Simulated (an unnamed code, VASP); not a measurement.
# Cross-check of ZrO2 between VASP and the unnamed code

Wanted: the spread between two codes on one cell, functional and k mesh. The structure shown is the end of the unnamed-code relaxation below.

Program: the unnamed code. Level of theory: plane waves, with VASP 6.6.1 beside it; PBEsol. Results are calculated unless marked as measured.

### 1. Set-up

It takes space group P2_1/c (No. 14, monoclinic). Conventional cell: a = 5.175 Å, b = 5.224 Å, c = 5.356 Å, α = 90.00°, β = 99.88°, γ = 90.00°. Nearest to Zr lie 7 O at 2.05 to 2.29 Å. Nearest to O lie 3 Zr at 2.05 to 2.15 Å. O has 4 Zr at 2.16 to 2.29 Å nearest. Farther neighbours and most contacts between anions are not listed.

### 2. The unnamed code: relaxation, PBEsol

The unnamed code runs on its PAW soft_1 files.

This run makes the geometry at which the two programs are then compared.

File input.yaml:

```yaml
crystal:
  lattice:
    - [5.1278250281, 0.0, -0.0175184013]
    - [0.0, 5.2114257697, 0.0]
    - [-0.8659381819, 0.0, 5.2242298354]
  atoms:
    - { symbol: Zr, position: [0.2771570429, 0.0432543277, 0.209462043] }
    - { symbol: Zr, position: [0.7228429571, 0.5432543277, 0.290537957] }
    - { symbol: Zr, position: [0.7228429571, 0.9567456723, 0.790537957] }
    - { symbol: Zr, position: [0.2771570429, 0.4567456723, 0.709462043] }
    - { symbol: O, position: [0.0700269596, 0.3365514602, 0.3412730398] }
    - { symbol: O, position: [0.9299730404, 0.8365514602, 0.1587269602] }
    - { symbol: O, position: [0.9299730404, 0.6634485398, 0.6587269602] }
    - { symbol: O, position: [0.0700269596, 0.1634485398, 0.8412730398] }
    - { symbol: O, position: [0.4486463157, 0.757720988, 0.479541786] }
    - { symbol: O, position: [0.5513536843, 0.257720988, 0.020458214] }
    - { symbol: O, position: [0.5513536843, 0.242279012, 0.520458214] }
    - { symbol: O, position: [0.4486463157, 0.742279012, 0.979541786] }
kpoints:
  mp_grid: { grid: [6, 6, 6] }
scf:
  occupations: { method: fermi_dirac, width: 0.02 }
hamiltonian:
  xc: pbesol
  pseudopotentials: { kind: paw, paw: { folder: soft_1 }, xc_functional: pbe }
basis:
  ecutwfc: 600
output:
  forces: true
  stress: true
relax:
  f_tol: 0.005
  max_steps: 70
  cell: { stress_tol: 0.02, p_target: -4 }
```

Command:

```bash
> dft run input.yaml --threads 4 --pin off --max-ram 10240MiB --backend cpu --events-out ev --progress --plain --runs-dir out
```

Numbers of over 12 decimals in the logs are rounded to 6 here.

Log:

```text
Engine: dft, aarch64-unknown-linux-gnu
Pseudopotentials: kind: paw
Pseudopotential: Zr, paw, valence charge 12, recommended cutoff 420 eV (normal), soft_1/Zr.paw
Pseudopotential: O, paw, valence charge 6, recommended cutoff 420 eV (normal), soft_1/O.paw
Functional definition: PBEsol
  exchange = pbesol_x
  correlation = pbesol_c
Crystal: 12 atoms, lattice volume = 139.529 Å³
Basis set: ecut = 600 eV, 4651 PW (Γ), exchange–correlation on 90×90×90 points (8 copies of the dense FFT grid, shifted against one another)
Bands: 60, of which v1, the nominal top of the filled ones, is band 48 counted from 1 (47 counted from 0)
Symmetry: 4 space group operations
Space group: P21/c (ITA 14), of the structure as read, at distance tolerance 5.2e-5 Å
k-points: 80 of 216
Non-local potential: Zr, projectors of the file, l = 0: 3, l = 1: 2, l = 2: 2, l = 3: 1
Non-local potential: O, projectors of the file, l = 0: 2, l = 1: 2, l = 2: 1
PAW form: soft (Blöchl's): semilocal exchange-correlation on the pseudo side does not see the compensation charge
PAW frozen core: Zr, regenerated for the run's functional, and the local potential with it (the file was generated under x = pbe(κ = 0.804, μ = 0.219515), c = pbe(β = 0.066725))
PAW frozen core: O, regenerated for the run's functional, and the local potential with it (the file was generated under x = pbe(κ = 0.804, μ = 0.219515), c = pbe(β = 0.066725))
PAW one-centre angular grid: Zr, 590 points (default); XC on 64 Gauss nodes
PAW one-centre angular grid: O, 110 points (default); XC on 64 Gauss nodes
Initial density: superposition of atomic densities (chi_scale 0.1, normalization cell, long waves kept (reshape's long-wave potential 0.02 eV rms))
Initial wavefunctions: pseudopotential atomic-orbital guess
Functional: x = pbesol(κ = 0.804, μ = 0.123457), c = pbesol(β = 0.046)
SCF iter   1: F=—  HF=-21023.670182 eV  |F-HF|=—  |Δ(HF+E_count)|=         —  Δρ=5.20e-2  dr2=3.44e0  ethr=3.10e-3  ⟨swp⟩=6.0  Hψ=18065  notcnv=0  defer=13
preconditioner: auto → Resta (q_TF=auto, 2.563 Å⁻¹)  ε∞=4.1  [insulator: Δε(μ)=3.458 eV  Ē_g=16.787 eV  σ=0.020 eV  W_gap=1.00  n_scr=34 (ndim 8)  ℏωp=29.5 eV  f_vac=0.000  D(μ)=0.00/eV (n_scr^D=0)  ε∞_Penn≈4.1]
SCF iter   2: F=—  HF=-21023.381181 eV  |F-HF|=—  |Δ(HF+E_count)|=   2.89e-1  Δρ=3.06e-2  dr2=1.13e0  ethr=3.10e-3  ⟨swp⟩=2.0  Hψ=6026  notcnv=0  defer=454
SCF iter   3: F=—  HF=-21023.293487 eV  |F-HF|=—  |Δ(HF+E_count)|=   8.77e-2  Δρ=1.41e-2  dr2=2.85e-1  ethr=1.18e-3  ⟨swp⟩=2.5  Hψ=6839  notcnv=0  defer=454
SCF iter   4: F=—  HF=-21023.239646 eV  |F-HF|=—  |Δ(HF+E_count)|=   5.38e-2  Δρ=3.38e-3  dr2=1.46e-2  ethr=2.97e-4  ⟨swp⟩=2.0  Hψ=7977  notcnv=0  defer=458
SCF iter   5: F=—  HF=-21023.247108 eV  |F-HF|=—  |Δ(HF+E_count)|=   7.46e-3  Δρ=1.46e-3  dr2=2.48e-3  ethr=1.52e-5  ⟨swp⟩=2.0  Hψ=6862  notcnv=0  defer=461
SCF iter   6: F=—  HF=-21023.247142 eV  |F-HF|=—  |Δ(HF+E_count)|=   3.36e-5  Δρ=6.65e-4  dr2=4.71e-4  ethr=2.58e-6  ⟨swp⟩=2.0  Hψ=7271  notcnv=0  defer=461
SCF iter   7: F=—  HF=-21023.247208 eV  |F-HF|=—  |Δ(HF+E_count)|=   6.67e-5  Δρ=1.69e-4  dr2=3.88e-5  ethr=4.91e-7  ⟨swp⟩=2.0  Hψ=6191  notcnv=0  defer=461
SCF iter   8: F=—  HF=-21023.247125 eV  |F-HF|=—  |Δ(HF+E_count)|=   8.37e-5  Δρ=3.62e-5  dr2=2.02e-6  ethr=4.04e-8  ⟨swp⟩=2.0  Hψ=6263  notcnv=0  defer=461
SCF iter   9: F=-21023.247126 eV  HF=-21023.247126 eV  |F-HF|=2.99e-8  |Δ(HF+E_count)|=   1.50e-6  Δρ=4.72e-6  dr2=3.67e-8  ethr=1.04e-10  ⟨swp⟩=3.3  Hψ=19668  notcnv=0
SCF 1 converged in 9 iterations: F = -21023.247126 eV  dr2 = 3.67e-8
  greatest PAW one-centre occupation: 0.996 electrons in one spin orbital (limit 2), on the Zr atom at site 3 (counted from 0), in its partial waves of l = 0
relax step   1: F+E_penalty+E_count = -21023.24712612 eV  Δ(F+E_penalty+E_count) = +0.000e0 eV  max|allowed force component| = 4.096e-4 eV/Å  Δτ_max = 0.0000 Å  P = +0.000 GPa  Ω = 139.529 Å³  (9 SCF iters, dr2 threshold 1.00e-7 eV, accepted)
[...]
relax step   6: F+E_penalty+E_count = -21023.20655502 eV  Δ(F+E_penalty+E_count) = +5.135e-3 eV  max|allowed force component| = 2.852e-2 eV/Å  Δτ_max = 0.0494 Å  P = -4.053 GPa  Ω = 142.697 Å³  energy of the carried Pulay correction = -2.642e-4 eV  (7 SCF iters, dr2 threshold 9.20e-8 eV, accepted)
[...]
relax step   7: F+E_penalty+E_count = -21023.20837746 eV  Δ(F+E_penalty+E_count) = -1.822e-3 eV  max|allowed force component| = 4.963e-3 eV/Å  Δτ_max = 0.0121 Å  P = -3.972 GPa  Ω = 142.650 Å³  energy of the carried Pulay correction = -2.595e-4 eV  (7 SCF iters, dr2 threshold 7.23e-8 eV, accepted)
[...]
relax step   8: F+E_penalty+E_count = -21023.20832850 eV  Δ(F+E_penalty+E_count) = +4.897e-5 eV  max|allowed force component| = 2.918e-4 eV/Å  Δτ_max = 0.0016 Å  P = -4.000 GPa  Ω = 142.652 Å³  energy of the carried Pulay correction = -2.599e-4 eV  (5 SCF iters, dr2 threshold 8.95e-9 eV, accepted)
[...]
relax step   9: F+E_penalty+E_count = -21023.20860065 eV  Δ(F+E_penalty+E_count) = -2.722e-4 eV  max|allowed force component| = 2.975e-4 eV/Å  Δτ_max = 0.0000 Å  P = -3.999 GPa  Ω = 142.652 Å³  stress off target by 1.88e-3 GPa  SCF on the basis re-selected at this cell (its energy is not comparable with the rows above)  (5 SCF iters)
basis re-selected at this cell: Δ(F+E_penalty+E_count) = -2.722e-4 eV, ΔP = +0.001 GPa vs the last step (what re-selecting the basis moved, of the pressure what is left beyond the Pulay correction that the steps carried, after the strain that the cell walked since its last selection, with what the two solves' SCF thresholds leave and, on support functions, any second-order correction that the steps lacked; it is no m [...]
SCF converged after 5 iterations
Free energy (F): -21023.208601 eV
Harris-Foulkes:  -21023.208601 eV  (|F-HF|=2.18e-11)
Internal energy: -21023.208601 eV  (E = F + TS)
E sigma→0 (E₀):  -21023.208601 eV
Fermi energy:    11.920747 eV
--- Per-component energies (eV) ---
  E_band       = -396.727006
  E_kinetic    = 2611.916063
  E_local      = -5020.889857  (includes V_loc(G=0)·N_el)
  E_nonlocal   = 714.922630
  E_hartree    = 1741.663781
  E_xc         = -1185.571836
  E_vxc        = -1462.277375  (∫ρ·V_xc dr)
  E_paw        = -12891.608859  (= ΣΔE_a)
  E_vpaw       = -723.727637  (= ΣTr[D̂ρ^β])
  E_aug_tail   = 0.001527  (compensation charges beyond the density's cutoff)
  E_ewald      = -6994.587238
  E_core_change = 0.945187  (= ΣΔE_core)
  E_smearing   = -0.000000  (= −TS)
  E_closure    = -0.000000  (closes the sum)
  Σ components = -21023.208601   (vs F -21023.208601, Δ=0.00e0)
--- Forces (eV/Å), atoms counted from 1 ---
  atom   1  Zr    -0.00011814     0.00004350    -0.00029750
  atom   2  Zr     0.00011814     0.00004350     0.00029750
  atom   3  Zr     0.00011814    -0.00004350     0.00029750
  atom   4  Zr    -0.00011814    -0.00004350    -0.00029750
  atom   5  O     -0.00023163     0.00024658    -0.00022033
  atom   6  O      0.00023163     0.00024658     0.00022033
  atom   7  O      0.00023163    -0.00024658     0.00022033
  atom   8  O     -0.00023163    -0.00024658    -0.00022033
  atom   9  O     -0.00008076    -0.00015608     0.00001808
  atom  10  O      0.00008076    -0.00015608    -0.00001808
  atom  11  O      0.00008076     0.00015608    -0.00001808
  atom  12  O     -0.00008076     0.00015608     0.00001808
  max |Σ_I F_I| component: 0.00e0 eV/Å
--- Stress (GPa, compression-positive) ---
       -3.998641       0.000000      -0.000156
        0.000000      -4.001395       0.000000
       -0.000156       0.000000      -3.998171
  P = ⅓ Tr σ = -3.9994 GPa (-39.994 kbar)
--- Relaxed structure (8 steps of the walk, 7 accepted, 1 SCFs on fresh bases) ---
  F+E_penalty+E_count = -21023.20860065 eV   max|allowed force component| = 2.975e-4 eV/Å   (the final SCF, on the basis selected at the relaxed cell)
  cell:  # Å, volume = 142.6523 Å³
    - [5.174596, 0, -0.031059]
    - [0, 5.224464, -2.895094731031108e-18]
    - [-0.887434, -2.9022077524540306e-18, 5.282005]
  atoms:
    - { symbol: Zr, position: [0.276129, 0.044429, 0.209724] }
    - { symbol: Zr, position: [0.723871, 0.544429, 0.290276] }
    - { symbol: Zr, position: [0.723871, 0.955571, 0.790276] }
    - { symbol: Zr, position: [0.276129, 0.455571, 0.709724] }
    - { symbol: O, position: [0.064795, 0.326658, 0.350166] }
    - { symbol: O, position: [0.935205, 0.826658, 0.149834] }
    - { symbol: O, position: [0.935205, 0.673342, 0.649834] }
    - { symbol: O, position: [0.064795, 0.173342, 0.850166] }
    - { symbol: O, position: [0.451629, 0.756734, 0.476293] }
    - { symbol: O, position: [0.548371, 0.256734, 0.023707] }
    - { symbol: O, position: [0.548371, 0.243266, 0.523707] }
    - { symbol: O, position: [0.451629, 0.743266, 0.976293] }
```

Together with a second run for the bands (not shown), it took 2.7 min on 4 threads of Arm Neoverse V1, shared host.

### 3. VASP: single point, PBEsol, pair 1

The same cell, functional, mesh and smearing now go to VASP, with its own data sets.

Lines of VASP's logs that name or quote its potential files are left out.

File INCAR:

```
SYSTEM = ZrO2
PREC = Accurate
ENCUT = 600
EDIFF = 1E-06
NELM = 120
ISMEAR = -1
SIGMA = 0.02
LREAL = .FALSE.
ALGO = Normal
GGA = PS
NBANDS = 60
LASPH = .TRUE.
LORBIT = 11
LWAVE = .FALSE.
LCHARG = .FALSE.
ISIF = 2
GGA_COMPAT = .FALSE.
EFERMI = MIDGAP
KPAR = 2
```

File POSCAR:

```
ZrO2
1.0
    5.1745960633      0.0000000000     -0.0310590358
    0.0000000000      5.2244641173      0.0000000000
   -0.8874342525      0.0000000000      5.2820047100
Zr O
4 8
Direct
    0.2761286890      0.0444287295      0.2097238267
    0.7238713110      0.5444287295      0.2902761733
    0.7238713110      0.9555712705      0.7902761733
    0.2761286890      0.4555712705      0.7097238267
    0.0647954244      0.3266580033      0.3501659993
    0.9352045756      0.8266580033      0.1498340007
    0.9352045756      0.6733419967      0.6498340007
    0.0647954244      0.1733419967      0.8501659993
    0.4516294871      0.7567343099      0.4762925403
    0.5483705129      0.2567343099      0.0237074597
    0.5483705129      0.2432656901      0.5237074597
    0.4516294871      0.7432656901      0.9762925403
```

File KPOINTS:

```
Automatic mesh
0
Gamma
6 6 6
0 0 0
```

The projector-augmented-wave data sets are Zr_sv and O (PBE family, release 64).

Command:

```bash
> mpirun -np 2 vasp_std
```

Log:

```text
[banner, memory and clock lines left out]
running    2 mpi-ranks, on    1 nodes
 distrk:  each k-point on    1 cores,    2 groups
 distr:  one band on    1 cores,    1 groups

 POSCAR found type information on POSCAR ZrO
 POSCAR found :  2 types and      12 ions
|                                                                             |
|               ----> ADVICE to this user running VASP <----                  |
|                                                                             |
|     You enforced a specific xc type in the INCAR file but a different       |
|     [... a line on the potential file left out ...]
|     I HOPE YOU KNOW WHAT YOU ARE DOING!                                     |
|                                                                             |

 LDA part: xc-table for (Slater+PW92), standard interpolation
 POSCAR, INCAR and KPOINTS ok, starting setup
 FFT: planning ... GRIDC
 FFT: planning ... GRID_SOFT
 FFT: planning ... GRID
 WAVECAR not read
 entering main loop
       N       E                     dE             d eps       ncg     rms          rms(c)
DAV:   1     0.101421671413E+04    0.10142E+04   -0.58128E+04  9600   0.182E+03
DAV:   2    -0.516574056424E+02   -0.10659E+04   -0.10241E+04 11532   0.484E+02
DAV:   3    -0.136106200277E+03   -0.84449E+02   -0.83944E+02 12836   0.130E+02
DAV:   4    -0.142005482332E+03   -0.58993E+01   -0.58930E+01 15424   0.274E+01
DAV:   5    -0.142285282764E+03   -0.27980E+00   -0.27977E+00 12664   0.448E+00    0.523E+01
DAV:   6    -0.120433860419E+03    0.21851E+02   -0.11477E+02 12264   0.478E+01    0.226E+01
DAV:   7    -0.120345997823E+03    0.87863E-01   -0.84147E+00 13144   0.118E+01    0.132E+01
DAV:   8    -0.120255722661E+03    0.90275E-01   -0.89083E-01 11740   0.466E+00    0.119E+00
DAV:   9    -0.120251559402E+03    0.41633E-02   -0.15121E-01 12224   0.155E+00    0.860E-01
DAV:  10    -0.120252359738E+03   -0.80034E-03   -0.27780E-02 11708   0.932E-01    0.407E-01
DAV:  11    -0.120252704375E+03   -0.34464E-03   -0.26431E-03 11760   0.266E-01    0.608E-02
DAV:  12    -0.120252735120E+03   -0.30745E-04   -0.47163E-04 11440   0.104E-01    0.697E-02
DAV:  13    -0.120252722372E+03    0.12748E-04   -0.19371E-04 11312   0.703E-02    0.258E-02
DAV:  14    -0.120252721495E+03    0.87612E-06   -0.28014E-05 11764   0.272E-02    0.116E-02
DAV:  15    -0.120252721960E+03   -0.46470E-06   -0.20163E-06  7952   0.772E-03
   1 F= -.12025272E+03 E0= -.12025272E+03  d E =0.000000E+00
```

Parts of OUTCAR (step 3):

```text
ion  position               nearest neighbor table
   1  0.276  0.044  0.210-   5 2.05   6 2.08   8 2.15   9 2.16  10 2.17  11 2.25  12 2.29   3 3.35
                             4 3.43   4 3.43   2 3.47   2 3.47   3 3.52   3 3.57
   2  0.724  0.544  0.290-   6 2.05   5 2.08   7 2.15  10 2.16   9 2.17  12 2.25  11 2.29   4 3.35
                             3 3.43   3 3.43   1 3.47   1 3.47   4 3.52   4 3.57
   3  0.724  0.956  0.790-   7 2.05   8 2.08   6 2.15  11 2.16  12 2.17   9 2.25  10 2.29   1 3.35
                             2 3.43   2 3.43   4 3.47   4 3.47   1 3.52   1 3.57
   4  0.276  0.456  0.710-   8 2.05   7 2.08   5 2.15  12 2.16  11 2.17  10 2.25   9 2.29   2 3.35
                             1 3.43   1 3.43   3 3.47   3 3.47   2 3.52   2 3.57
   5  0.065  0.327  0.350-   1 2.05   2 2.08   4 2.15
   6  0.935  0.827  0.150-   2 2.05   1 2.08   3 2.15
   7  0.935  0.673  0.650-   3 2.05   4 2.08   2 2.15
   8  0.065  0.173  0.850-   4 2.05   3 2.08   1 2.15
   9  0.452  0.757  0.476-   1 2.16   2 2.17   3 2.25   4 2.29
  10  0.548  0.257  0.024-   2 2.16   1 2.17   4 2.25   3 2.29
  11  0.548  0.243  0.524-   3 2.16   4 2.17   1 2.25   2 2.29
  12  0.452  0.743  0.976-   4 2.16   3 2.17   2 2.25   1 2.29

  LATTYP: Found a simple monoclinic cell.
 ALAT       =     5.1746892740
 B/A-ratio  =     1.0096189048
 C/A-ratio  =     1.0350447997
 COS(beta)  =    -0.1716048128

 Subroutine GETGRP returns: Found  4 space group operations
 (whereof  2 operations were pure point group operations)

The static configuration has the point symmetry S_2 .
 The point group associated with its full space group is C_2h.

 Found     80 irreducible k-points:

   k-points           NKPTS =     80   k-points in BZ     NKDIM =     80   number of bands    NBANDS=     60

   dimension x,y,z NGX =    42 NGY =   42 NGZ =   48
   dimension x,y,z NGXF=    84 NGYF=   84 NGZF=   96

   ENCUT  =  600.0 eV  44.10 Ry    6.64 a.u.  10.34 10.43 10.70*2*pi/ulx,y,z

   NELECT =      96.0000    total number of electrons

 k-points in reciprocal lattice and weights: Automatic mesh
   0.00000000  0.00000000  0.00000000       0.005
   0.16666667  0.00000000  0.00000000       0.009
   0.33333333  0.00000000 -0.00000000       0.009
   0.50000000  0.00000000  0.00000000       0.005
   0.00000000  0.16666667  0.00000000       0.009
   0.16666667  0.16666667  0.00000000       0.019
   0.33333333  0.16666667 -0.00000000       0.019
   0.50000000  0.16666667  0.00000000       0.009
   0.00000000  0.33333333  0.00000000       0.009
[...]
0.33333333  0.50000000  0.50000000       0.009
   0.50000000  0.50000000  0.50000000       0.005

 average (electrostatic) potential at core
       1 -76.5340       2 -76.5340       3 -76.5340       4 -76.5340       5 -67.6246
       6 -67.6246       7 -67.6246       8 -67.6246       9 -67.9673      10 -67.9673
      11 -67.9673      12 -67.9673

 E-fermi :   7.4043

 k-point     1 :       0.0000    0.0000    0.0000
  band No.  band energies     occupation
    ...
     44       4.7737      2.00000
     45       5.0281      2.00000
     46       5.0323      2.00000
     47       5.4183      2.00000
     48       5.6055      2.00000
     49       9.6309      0.00000
     50       9.8603      0.00000
     51      10.1926      0.00000
     52      10.4939      0.00000
     53      10.5606      0.00000
    ...

 k-point     2 :       0.1667    0.0000    0.0000
  band No.  band energies     occupation
    ...
     44       4.7893      2.00000
     45       4.9803      2.00000
     46       5.0348      2.00000
     47       5.1554      2.00000
     48       5.5892      2.00000
     49       9.7294      0.00000
     50       9.7629      0.00000
     51       9.9552      0.00000
     52      10.4274      0.00000
     53      10.7835      0.00000
    ...

 k-point     3 :       0.3333    0.0000   -0.0000
  band No.  band energies     occupation
    ...
     44       4.7779      2.00000
     45       4.8929      2.00000
     46       5.0552      2.00000
     47       5.1223      2.00000
     48       5.5540      2.00000
     49       9.3461      0.00000
     50       9.9449      0.00000
     51      10.1189      0.00000
     52      10.1982      0.00000
     53      10.8029      0.00000
    ...

  Total       -3.2972557     -3.3323942     -3.3452519      0.0000000      0.0000000      0.0343848
  in kB      -37.0326169    -37.4272690    -37.5716787      0.0000000      0.0000000      0.3861879
  external PRESSURE =     -37.3438549 kB  Pullay stress =       0.0000000 kB

  energy-cutoff  :      600.00
  volume of cell :      142.65
      direct lattice vectors                 reciprocal lattice vectors
     5.174596063  0.000000000 -0.031059036     0.193446878  0.000000000  0.032501180
     0.000000000  5.224464117  0.000000000     0.000000000  0.191407191  0.000000000
    -0.887434252  0.000000000  5.282004710     0.001137499  0.000000000  0.189513170

 POSITION                                       TOTAL-FORCE (eV/Angst)
 -----------------------------------------------------------------------------------
      1.24274      0.23212      1.09919         0.021478     -0.019337      0.006000
      3.48814      2.84435      1.51076        -0.021478     -0.019337     -0.006000
      3.04442      4.99235      4.15176        -0.021478      0.019337     -0.006000
      0.79902      2.38012      3.74019         0.021478      0.019337      0.006000
      0.02454      1.70661      1.84757        -0.002752      0.001714     -0.002749
      4.70634      4.31885      0.76238         0.002752      0.001714      0.002749
      4.26262      3.51785      3.40338         0.002752     -0.001714      0.002749
     -0.41918      0.90562      4.48857        -0.002752     -0.001714     -0.002749
      1.91432      3.95353      2.50175        -0.011639     -0.002070      0.009470
      2.81656      1.34130      0.10819         0.011639     -0.002070     -0.009470
      2.37284      1.27093      2.74919         0.011639      0.002070     -0.009470
      1.47060      3.88316      5.14275        -0.011639      0.002070      0.009470
 -----------------------------------------------------------------------------------
    total drift:                               -0.000000      0.000000      0.000000

  FREE ENERGIE OF THE ION-ELECTRON SYSTEM (eV)
  ---------------------------------------------------
  free  energy   TOTEN  =      -120.2527219602 eV

  energy  without entropy=     -120.2527219602  energy(sigma->0) =     -120.25272196

 total charge
# of ion       s       p       d       tot
------------------------------------------
    1        2.183   6.057   1.402   9.642
    2        2.183   6.057   1.402   9.642
    3        2.183   6.057   1.402   9.642
    4        2.183   6.057   1.402   9.642
    5        1.558   3.511   0.000   5.069
    6        1.558   3.511   0.000   5.069
    7        1.558   3.511   0.000   5.069
    8        1.558   3.511   0.000   5.069
    9        1.552   3.502   0.000   5.054
   10        1.552   3.502   0.000   5.054
   11        1.552   3.502   0.000   5.054
   12        1.552   3.502   0.000   5.054
--------------------------------------------------
tot         21.168  52.281   5.607  79.055

[... 3 further parts left out ...]
```

The run ends at a pressure of -3.73 GPa, with forces up to 0.030 eV/Å.

(Continued in part 2 of 2.)

[Lines on the potential files, build, host, timing and source positions are cut from VASP's logs without a mark.]

[Logs are printed without paths, hosts, clocks, repeated set-up lines and the standing remarks that a program may print on its own settings, such as how far it seeks lower states.]

[Hosts, paths, dates, database ids (printed as entryN), source tags and the programs' standing remarks are cut or masked in the printed files.]

[VASP runs that did not converge can be left out without a line of their own.]
